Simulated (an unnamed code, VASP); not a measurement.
# Cross-check of AlP between VASP and the unnamed code, part 2 of 2

Aim: how closely do two programs agree when they are given the same cell, functional and k mesh? The cell is taken from a series of runs on this material, whose earlier steps may have relaxed, scaled, displaced or heated it; both programs get it as it stands.

VASP 6.6.1 and the unnamed code.

So far: The starting structure; the unnamed code: zone-centre phonons, PBE.

**3. VASP: zone-centre phonons, PBE**

Level of this step: PBE; plane waves and PAW (Al, P) (VASP).

The same cell, functional and mesh now go to VASP, with its own data sets.

Lines of VASP's logs that name or quote its potential files are left out.

The input, INCAR:

```
SYSTEM = AlP
PREC = Accurate
ENCUT = 500
EDIFF = 1E-08
NELM = 120
ISMEAR = 0
SIGMA = 0.01
LREAL = .FALSE.
ALGO = Normal
GGA = PE
NBANDS = 10
LORBIT = 11
LWAVE = .FALSE.
LCHARG = .FALSE.
ISIF = 2
IBRION = 8
LEPSILON = .TRUE.
LASPH = .TRUE.
GGA_COMPAT = .FALSE.
EFERMI = MIDGAP
KPAR = 2
```

The input, POSCAR:

```
AlP
1.0
    0.0000000000      2.7400466570      2.7400466570
    2.7400466570      0.0000000000      2.7400466570
    2.7400466570      2.7400466570      0.0000000000
Al P
1 1
Direct
    0.0000000000      0.0000000000      0.0000000000
    0.2500000000      0.2500000000      0.2500000000
```

The input, KPOINTS:

```
Automatic mesh
0
Gamma
8 8 8
0 0 0
```

The projector-augmented-wave data sets are Al and P (PBE family, release 64).

The run is started by

```
$ mpirun -np 2 vasp_std
```

Numbers of over 12 decimals in the logs are rounded to 6 here.

The program printed:

```text
[banner, memory and clock lines left out]
running    2 mpi-ranks, on    1 nodes
 distrk:  each k-point on    1 cores,    2 groups
 distr:  one band on    1 cores,    1 groups

 POSCAR found type information on POSCAR AlP
 POSCAR found :  2 types and       2 ions
 LDA part: xc-table for (Slater+PW92), standard interpolation
 POSCAR, INCAR and KPOINTS ok, starting setup
 FFT: planning ... GRIDC
 FFT: planning ... GRID_SOFT
 FFT: planning ... GRID
 WAVECAR not read
 entering main loop
       N       E                     dE             d eps       ncg     rms          rms(c)
DAV:   1     0.131697800133E+02    0.13170E+02   -0.32246E+03   580   0.601E+02
DAV:   2    -0.985866889609E+01   -0.23028E+02   -0.22159E+02   778   0.908E+01
DAV:   3    -0.107131997324E+02   -0.85453E+00   -0.85327E+00   710   0.185E+01
DAV:   4    -0.107210729389E+02   -0.78732E-02   -0.78725E-02   732   0.214E+00
DAV:   5    -0.107211973036E+02   -0.12436E-03   -0.12436E-03   726   0.240E-01    0.447E+00
DAV:   6    -0.104159316899E+02    0.30527E+00   -0.64998E-01   618   0.320E+00    0.285E+00
DAV:   7    -0.103740770617E+02    0.41855E-01   -0.22113E-01   712   0.205E+00    0.144E+00
DAV:   8    -0.103744854706E+02   -0.40841E-03   -0.15381E-02   648   0.654E-01    0.232E-01
DAV:   9    -0.103744218724E+02    0.63598E-04   -0.69567E-04   652   0.158E-01    0.963E-02
DAV:  10    -0.103745893908E+02   -0.16752E-03   -0.26342E-04   630   0.931E-02    0.139E-02
DAV:  11    -0.103745909792E+02   -0.15883E-05   -0.29461E-05   776   0.247E-02    0.981E-03
DAV:  12    -0.103745916388E+02   -0.65966E-06   -0.14064E-06   646   0.781E-03    0.477E-03
DAV:  13    -0.103745919959E+02   -0.35711E-06   -0.68356E-07   646   0.404E-03    0.201E-03
DAV:  14    -0.103745919500E+02    0.45959E-07   -0.23575E-08   678   0.879E-04    0.128E-03
DAV:  15    -0.103745919284E+02    0.21575E-07   -0.41541E-09   336   0.342E-04    0.369E-04
DAV:  16    -0.103745919228E+02    0.55489E-08   -0.83530E-10   306   0.164E-04
   1 F= -.10374592E+02 E0= -.10374592E+02  d E =0.000000E+00
 Linear response reoptimize wavefunctions to high precision
DAV:   1    -0.103745919229E+02   -0.10743E-10   -0.10620E-10   398   0.663E-05
 Linear response G [H, r] |phi>, progress :
  Direction:   1
       N       E                     dE             d eps       ncg     rms
RMM:   1    -0.445651227861E+02   -0.44565E+02   -0.33185E+01  1480   0.442E+01
RMM:   2    -0.325126295539E+02    0.12052E+02   -0.41978E+00   964   0.123E+01
RMM:   3    -0.324998226799E+02    0.12807E-01   -0.10170E-01   967   0.213E+00
RMM:   4    -0.325005058272E+02   -0.68315E-03   -0.10922E-03  1005   0.348E-01
RMM:   5    -0.325006382523E+02   -0.13243E-03    0.15447E-04  1006   0.649E-02
RMM:   6    -0.325006613236E+02   -0.23071E-04    0.31679E-05  1035   0.142E-02
RMM:   7    -0.325006642426E+02   -0.29190E-05    0.18594E-05  1028   0.322E-03
RMM:   8    -0.325006648424E+02   -0.59983E-06   -0.30274E-06  1096   0.810E-04
RMM:   9    -0.325006648404E+02    0.20363E-08    0.32814E-06   943   0.219E-04
RMM:  10    -0.325006647932E+02    0.47164E-07   -0.36885E-07   699   0.720E-05
RMM:  11    -0.325006647946E+02   -0.13692E-08    0.21279E-07   560   0.408E-05
RMM:  12    -0.325006647944E+02    0.15809E-09    0.60448E-07   485   0.374E-05
RMM:  13    -0.325006647943E+02    0.14961E-09    0.21230E-07   422   0.375E-05
RMM:  14    -0.325006647944E+02   -0.12841E-09   -0.92364E-08   379   0.372E-05
 Linear response G [H, r] |phi>, progress :
  Direction:   2
       N       E                     dE             d eps       ncg     rms
RMM:   1    -0.435308499903E+02   -0.43531E+02   -0.53329E+01  1454   0.427E+01
RMM:   2    -0.333995355480E+02    0.10131E+02   -0.32482E+00   963   0.114E+01
RMM:   3    -0.334093873479E+02   -0.98518E-02   -0.74762E-02   963   0.192E+00
RMM:   4    -0.334103930832E+02   -0.10057E-02   -0.81628E-04  1011   0.321E-01
RMM:   5    -0.334105174830E+02   -0.12440E-03    0.16181E-04  1003   0.604E-02
RMM:   6    -0.334105399585E+02   -0.22475E-04    0.29816E-05  1043   0.131E-02
RMM:   7    -0.334105427380E+02   -0.27795E-05    0.12256E-05  1022   0.299E-03
RMM:   8    -0.334105432930E+02   -0.55498E-06    0.39949E-06  1092   0.740E-04
RMM:   9    -0.334105433138E+02   -0.20830E-07    0.76146E-07   939   0.202E-04
RMM:  10    -0.334105433635E+02   -0.49690E-07   -0.14848E-06   709   0.690E-05
RMM:  11    -0.334105433634E+02    0.11779E-09   -0.24562E-08   550   0.424E-05
 Linear response G [H, r] |phi>, progress :
  Direction:   3
       N       E                     dE             d eps       ncg     rms
RMM:   1    -0.243672251346E+02   -0.24367E+02    0.14082E+02  1397   0.419E+01
RMM:   2    -0.208288968685E+02    0.35383E+01   -0.37970E+00   937   0.110E+01
RMM:   3    -0.207896388541E+02    0.39258E-01   -0.12740E-01   942   0.206E+00
RMM:   4    -0.207886106646E+02    0.10282E-02   -0.26018E-03   988   0.344E-01
RMM:   5    -0.207886377000E+02   -0.27035E-04   -0.11848E-04   996   0.660E-02
[...]
RMM:  12    -0.207886395707E+02   -0.21885E-10   -0.74175E-07   436   0.398E-05
RMM:  13    -0.207886395709E+02   -0.18560E-09   -0.12718E-07   356   0.397E-05
RMM:  14    -0.207886395709E+02    0.29246E-10   -0.63339E-07   323   0.396E-05
RMM:  15    -0.207886395709E+02   -0.85215E-10   -0.20493E-07   314   0.396E-05
[...]
RMM:   6    -0.913333033433E+00   -0.16049E-03   -0.44302E-05  3230   0.358E-02    0.389E-02
RMM:   7    -0.914603120061E+00   -0.12701E-02   -0.28230E-05  3092   0.326E-02    0.579E-03
RMM:   8    -0.914633148141E+00   -0.30028E-04   -0.89487E-07  3329   0.417E-03    0.819E-04
RMM:   9    -0.914684005442E+00   -0.50857E-04   -0.22533E-07  3155   0.251E-03    0.113E-03
RMM:  10    -0.914679305974E+00    0.46995E-05    0.10813E-08  3404   0.477E-04    0.348E-04
RMM:  11    -0.914677119280E+00    0.21867E-05    0.55020E-08  3141   0.202E-04    0.534E-05
RMM:  12    -0.914678722997E+00   -0.16037E-05   -0.17645E-07  2439   0.487E-05    0.511E-06
 change of polarisation eV/A/(eV/A) component  1 :     1.666     0.512     0.287
 dielectric tensor                  component  1 :     8.327     2.252     1.264
 Linear response to external field, progress :
  Direction:   2
       N       E                     dE             d eps       ncg     rms          rms(c)
RMM:   1    -0.879567125556E+00   -0.87957E+00   -0.36173E+00  4317   0.330E+00
RMM:   2    -0.905652098426E+00   -0.26085E-01   -0.13574E-02  3104   0.672E-01    0.145E+00
RMM:   3    -0.857149554163E+00    0.48503E-01   -0.42756E-02  3069   0.933E-01    0.771E-01
RMM:   4    -0.887466382661E+00   -0.30317E-01   -0.28792E-02  3123   0.808E-01    0.230E-01
RMM:   5    -0.913174698655E+00   -0.25708E-01   -0.13649E-03  3083   0.240E-01    0.594E-02
RMM:   6    -0.913333397333E+00   -0.15870E-03   -0.44292E-05  3231   0.358E-02    0.389E-02
RMM:   7    -0.914603065562E+00   -0.12697E-02   -0.28255E-05  3092   0.326E-02    0.579E-03
RMM:   8    -0.914633241150E+00   -0.30176E-04   -0.90148E-07  3327   0.417E-03    0.820E-04
RMM:   9    -0.914684197808E+00   -0.50957E-04   -0.25153E-07  3159   0.251E-03    0.113E-03
RMM:  10    -0.914679469850E+00    0.47280E-05   -0.86149E-08  3401   0.477E-04    0.348E-04
RMM:  11    -0.914677283903E+00    0.21859E-05   -0.53480E-08  3146   0.202E-04    0.536E-05
RMM:  12    -0.914678887853E+00   -0.16039E-05    0.15419E-07  2435   0.487E-05    0.511E-06
 change of polarisation eV/A/(eV/A) component  2 :     0.487     1.666     0.274
 dielectric tensor                  component  2 :     2.141     8.327     1.204
 Linear response to external field, progress :
  Direction:   3
       N       E                     dE             d eps       ncg     rms          rms(c)
RMM:   1    -0.879558656734E+00   -0.87956E+00   -0.36172E+00  4317   0.330E+00
RMM:   2    -0.905651855917E+00   -0.26093E-01   -0.13586E-02  3104   0.673E-01    0.145E+00
RMM:   3    -0.857149596465E+00    0.48502E-01   -0.42756E-02  3067   0.933E-01    0.771E-01
RMM:   4    -0.887466581998E+00   -0.30317E-01   -0.28793E-02  3123   0.808E-01    0.230E-01
RMM:   5    -0.913174858510E+00   -0.25708E-01   -0.13647E-03  3081   0.240E-01    0.594E-02
RMM:   6    -0.913333407535E+00   -0.15855E-03   -0.44312E-05  3231   0.358E-02    0.389E-02
RMM:   7    -0.914603058733E+00   -0.12697E-02   -0.28255E-05  3087   0.326E-02    0.579E-03
RMM:   8    -0.914633238981E+00   -0.30180E-04   -0.90084E-07  3324   0.417E-03    0.820E-04
RMM:   9    -0.914684203898E+00   -0.50965E-04   -0.24539E-07  3159   0.251E-03    0.113E-03
RMM:  10    -0.914679472171E+00    0.47317E-05   -0.58641E-08  3385   0.477E-04    0.348E-04
RMM:  11    -0.914677288270E+00    0.21839E-05   -0.14184E-08  3146   0.201E-04    0.536E-05
RMM:  12    -0.914678888138E+00   -0.15999E-05    0.19453E-07  2422   0.486E-05    0.511E-06
 change of polarisation eV/A/(eV/A) component  3 :     0.387     0.412     1.666
 dielectric tensor                  component  3 :     1.703     1.813     8.327
 Linear response DOF=           2
 Linear response progress:
  Degree of freedom:   1/  2
       N       E                     dE             d eps       ncg     rms          rms(c)
RMM:   1    -0.710398030265E-02   -0.71040E-02   -0.45254E-04  4584   0.575E-01
RMM:   2    -0.592225438924E-02    0.11817E-02   -0.40768E-04  2962   0.139E-01    0.646E-02
RMM:   3    -0.585517959542E-02    0.67075E-04    0.14490E-06  3094   0.344E-02    0.392E-02
RMM:   4    -0.582564935115E-02    0.29530E-04    0.17343E-05  2951   0.335E-02    0.605E-03
RMM:   5    -0.581288925832E-02    0.12760E-04    0.26703E-06  3129   0.851E-03    0.108E-03
RMM:   6    -0.580864988720E-02    0.42394E-05    0.10498E-06  3188   0.181E-03    0.572E-04
RMM:   7    -0.580645835085E-02    0.21915E-05    0.93572E-07  3136   0.762E-04    0.131E-04
RMM:   8    -0.580634765587E-02    0.11069E-06   -0.70456E-08  3205   0.219E-04    0.399E-05
RMM:   9    -0.580635979368E-02   -0.12138E-07    0.23996E-08  3239   0.678E-05    0.101E-05
RMM:  10    -0.580634206276E-02    0.17731E-07   -0.17958E-09  3315   0.172E-05    0.435E-06
RMM:  11    -0.580634039653E-02    0.16662E-08   -0.28647E-09  3284   0.533E-06    0.740E-07
 first order change of Fermi-energy  -0.91608E+00
 force on displaced ion       1 direction 1 :  -9.971   0.000   0.000
 Born effective charge ion    1 direction 1 :   2.229   0.000   0.000
 Linear response progress:
  Degree of freedom:   2/  2
       N       E                     dE             d eps       ncg     rms          rms(c)
RMM:   1    -0.498043082517E-01   -0.49804E-01    0.44129E-02  4406   0.146E+00
RMM:   2    -0.487214834013E-01    0.10828E-02   -0.64878E-04  2960   0.211E-01    0.113E-01
RMM:   3    -0.490753331687E-01   -0.35385E-03   -0.92540E-05  3029   0.580E-02    0.607E-02
RMM:   4    -0.496129534037E-01   -0.53762E-03   -0.86823E-05  3033   0.459E-02    0.146E-02
RMM:   5    -0.496310758604E-01   -0.18122E-04   -0.21909E-06  3145   0.145E-02    0.634E-03
RMM:   6    -0.496310969462E-01   -0.21086E-07    0.66999E-08  3231   0.182E-03    0.539E-03
RMM:   7    -0.496321750325E-01   -0.10781E-05    0.10959E-07  3120   0.160E-03    0.400E-04
RMM:   8    -0.496315505508E-01    0.62448E-06    0.36952E-08  3253   0.200E-04    0.187E-04
RMM:   9    -0.496312899744E-01    0.26058E-06   -0.24135E-08  3177   0.115E-04    0.634E-05
RMM:  10    -0.496314171632E-01   -0.12719E-06   -0.13606E-08  3371   0.176E-05    0.111E-05
RMM:  11    -0.496314356251E-01   -0.18462E-07   -0.51614E-10  3277   0.776E-06    0.172E-06
RMM:  12    -0.496314356900E-01   -0.64951E-10    0.22996E-09  3148   0.221E-06    0.160E-06
 first order change of Fermi-energy   0.91644E+00
 force on displaced ion       2 direction 1 :  -9.978   0.000   0.000
 Born effective charge ion    2 direction 1 :  -2.276   0.000   0.000
 Born effective charges drift removed
 Linear response finished
```

OUTCAR, selected parts (step 3):

```text
ion  position               nearest neighbor table
   1  0.000  0.000  0.000-   2 2.37   2 2.37   2 2.37   2 2.37
   2  0.250  0.250  0.250-   1 2.37   1 2.37   1 2.37   1 2.37

  LATTYP: Found a face centered cubic cell.
 ALAT       =     5.4800933140

 Subroutine GETGRP returns: Found 24 space group operations
 (whereof 24 operations were pure point group operations)

The static configuration has the point symmetry T_d .

 Found     29 irreducible k-points:

   k-points           NKPTS =     29   k-points in BZ     NKDIM =     29   number of bands    NBANDS=     10

   dimension x,y,z NGX =    28 NGY =   28 NGZ =   28
   dimension x,y,z NGXF=    56 NGYF=   56 NGZF=   56

   ENCUT  =  500.0 eV  36.75 Ry    6.06 a.u.   7.07  7.07  7.07*2*pi/ulx,y,z

   NELECT =       8.0000    total number of electrons

 k-points in reciprocal lattice and weights: Automatic mesh
   0.00000000  0.00000000  0.00000000       0.002
   0.12500000  0.00000000  0.00000000       0.016
   0.25000000  0.00000000  0.00000000       0.016
   0.37500000  0.00000000  0.00000000       0.016
   0.50000000  0.00000000  0.00000000       0.008
   0.12500000  0.12500000  0.00000000       0.012
   0.25000000  0.12500000  0.00000000       0.047
   0.37500000  0.12500000  0.00000000       0.047
   0.50000000  0.12500000  0.00000000       0.047
[...]
-0.37500000  0.50000000  0.12500000       0.023
  -0.25000000  0.50000000  0.25000000       0.012

 average (electrostatic) potential at core
       1 -75.1689       2 -82.6748

  Total        0.3055948      0.3055948      0.3055948      0.0000000      0.0000000      0.0000000
  in kB       11.9001565     11.9001565     11.9001565      0.0000000      0.0000000      0.0000000
  external PRESSURE =      11.9001565 kB  Pullay stress =       0.0000000 kB

  energy-cutoff  :      500.00
  volume of cell :       41.14
      direct lattice vectors                 reciprocal lattice vectors
     0.000000000  2.740046657  2.740046657    -0.182478645  0.182478645  0.182478645
     2.740046657  0.000000000  2.740046657     0.182478645 -0.182478645  0.182478645
     2.740046657  2.740046657  0.000000000     0.182478645  0.182478645 -0.182478645

 POSITION                                       TOTAL-FORCE (eV/Angst)
 -----------------------------------------------------------------------------------
      0.00000      0.00000      0.00000        -0.000000     -0.000000     -0.000000
      1.37002      1.37002      1.37002         0.000000      0.000000      0.000000
 -----------------------------------------------------------------------------------
    total drift:                               -0.000000     -0.000000      0.000000

 MACROSCOPIC STATIC DIELECTRIC TENSOR (including local field effects in DFT)
 ------------------------------------------------------
           8.327434     0.000000     0.000000
          -0.000000     8.327434     0.000000
           0.000000    -0.000000     8.327434
 ------------------------------------------------------

 PIEZOELECTRIC TENSOR (including local field effects)  for field in x, y, z        (C/m^2)
          XX          YY          ZZ          XY          YZ          ZX
  --------------------------------------------------------------------------------
  x     0.00000     0.00000    -0.00000     0.00000    -0.68400     0.00000
  y    -0.00000     0.00000    -0.00000     0.00000     0.00000    -0.68400
  z     0.00000    -0.00000     0.00000    -0.68400     0.00000     0.00000

 BORN EFFECTIVE CHARGES (including local field effects) (in |e|, cummulative output)
 ---------------------------------------------------------------------------------
 ion    1
    1     2.25113     0.00000    -0.00000
    2     0.00000     2.25113     0.00000
    3    -0.00000     0.00000     2.25113
 ion    2
    1    -2.25113     0.00000     0.00000
    2    -0.00000    -2.25113    -0.00000
    3     0.00000    -0.00000    -2.25113

 Eigenvectors and eigenvalues of the dynamical matrix
 ----------------------------------------------------

   1 f  =   13.001969 THz    81.693780 2PiTHz  433.699001 cm-1    53.771799 meV
             X         Y         Z           dx          dy          dz
      0.000000  0.000000  0.000000     0.000000    0.730930    0.000000
      1.370023  1.370023  1.370023     0.000000   -0.682452    0.000000

   2 f  =   13.001969 THz    81.693780 2PiTHz  433.699001 cm-1    53.771799 meV
             X         Y         Z           dx          dy          dz
      0.000000  0.000000  0.000000     0.730930    0.000000    0.000000
      1.370023  1.370023  1.370023    -0.682452    0.000000    0.000000

   3 f  =   13.001969 THz    81.693780 2PiTHz  433.699001 cm-1    53.771799 meV
             X         Y         Z           dx          dy          dz
      0.000000  0.000000  0.000000     0.000000    0.000000    0.730930
      1.370023  1.370023  1.370023     0.000000    0.000000   -0.682452

   4 f/i=    0.002474 THz     0.015542 2PiTHz    0.082508 cm-1     0.010230 meV
             X         Y         Z           dx          dy          dz
      0.000000  0.000000  0.000000    -0.682452    0.000000    0.000000
      1.370023  1.370023  1.370023    -0.730930    0.000000    0.000000

   5 f/i=    0.002474 THz     0.015542 2PiTHz    0.082508 cm-1     0.010230 meV
             X         Y         Z           dx          dy          dz
      0.000000  0.000000  0.000000     0.000000   -0.682452    0.000000
      1.370023  1.370023  1.370023     0.000000   -0.730930    0.000000

   6 f/i=    0.002474 THz     0.015542 2PiTHz    0.082508 cm-1     0.010230 meV
             X         Y         Z           dx          dy          dz
      0.000000  0.000000  0.000000     0.000000    0.000000   -0.682452
      1.370023  1.370023  1.370023     0.000000    0.000000   -0.730930

 MACROSCOPIC STATIC DIELECTRIC TENSOR IONIC CONTRIBUTION
 ------------------------------------------------------
           2.234443     0.000000    -0.000000
           0.000000     2.234443     0.000000
          -0.000000     0.000000     2.234443
 ------------------------------------------------------

 ELASTIC MODULI CONTR FROM IONIC RELAXATION (kBar)
 Direction    XX          YY          ZZ          XY          YZ          ZX
 --------------------------------------------------------------------------------
 XX          -0.0000      0.0000      0.0000      0.0000      0.0000      0.0000
 YY           0.0000     -0.0000      0.0000      0.0000      0.0000      0.0000
 ZZ           0.0000      0.0000     -0.0000      0.0000      0.0000      0.0000
 XY           0.0000      0.0000      0.0000   -248.5643      0.0000      0.0000
 YZ           0.0000      0.0000      0.0000      0.0000   -248.5643      0.0000
 ZX           0.0000      0.0000      0.0000      0.0000      0.0000   -248.5643
 --------------------------------------------------------------------------------

 PIEZOELECTRIC TENSOR IONIC CONTR  for field in x, y, z        (C/m^2)
          XX          YY          ZZ          XY          YZ          ZX
  --------------------------------------------------------------------------------
  x    -0.00000     0.00000     0.00000    -0.00000     0.70126     0.00000
  y    -0.00000    -0.00000    -0.00000     0.00000     0.00000     0.70126
  z     0.00000    -0.00000    -0.00000     0.70126    -0.00000     0.00000
```

**4. Side by side**

Known differences besides the potentials themselves: fixed occupations in the unnamed code, narrow Gaussian smearing in VASP; VASP's run holds the zone centre alone; VASP's response is taken on the typed mesh, the unnamed code refines its own for the field response alone; the cutoff is 420 eV in the unnamed code and 500 eV in VASP. Total energies have different zeros and are not compared.

Both answers:

| quantity | unnamed code | VASP | difference |
| --- | --- | --- | --- |
| ε∞ xx | 8.09 | 8.33 | -2.79 % |
| ε∞ yy | 8.09 | 8.33 | -2.79 % |
| ε∞ zz | 8.09 | 8.33 | -2.79 % |
| Born charge of Al1 (mean of the diagonal) (e) | 2.24 | 2.25 | -0.01 |
| Born charge of P2 (mean of the diagonal) (e) | -2.24 | -2.25 | +0.01 |
| optical mode 1 to 3 (cm⁻¹) | 434.4 | 433.7 | +0.17 % |

Modes are paired by rising frequency, not by their patterns, so a pair may set unlike modes beside each other; they are those without the splitting of longitudinal modes.

**5. Outcome**

| Property | Result |
| --- | --- |
| r.m.s. difference of the optical zone-centre modes, each program's sorted by frequency (zone-centre phonons, PBE) | 0.73 cm⁻¹ |
| difference in ε∞ xx (zone-centre phonons, PBE) | -2.8 % |

**Reading.** The r.m.s. difference of the optical zone-centre modes, each program's sorted by frequency is 0.73 cm⁻¹ (zone-centre phonons, PBE). Among the rows given in per cent, the largest difference of the zone-centre phonons, PBE pair is in ε∞ xx, -2.8 %. Such differences can come from data sets, numerical settings and the points named under the comparisons, not from the functional's error against experiment.

[Lines on the potential files, build, host, timing and source positions are cut from VASP's logs without a mark.]

[Logs are printed without paths, hosts, clocks, repeated set-up lines and the standing remarks that a program may print on its own settings, such as how far it seeks lower states.]

[Hosts, paths, dates, database ids (printed as entryN), source tags and the programs' standing remarks are cut or masked in the printed files.]

[VASP runs that did not converge can be left out without a line of their own.]
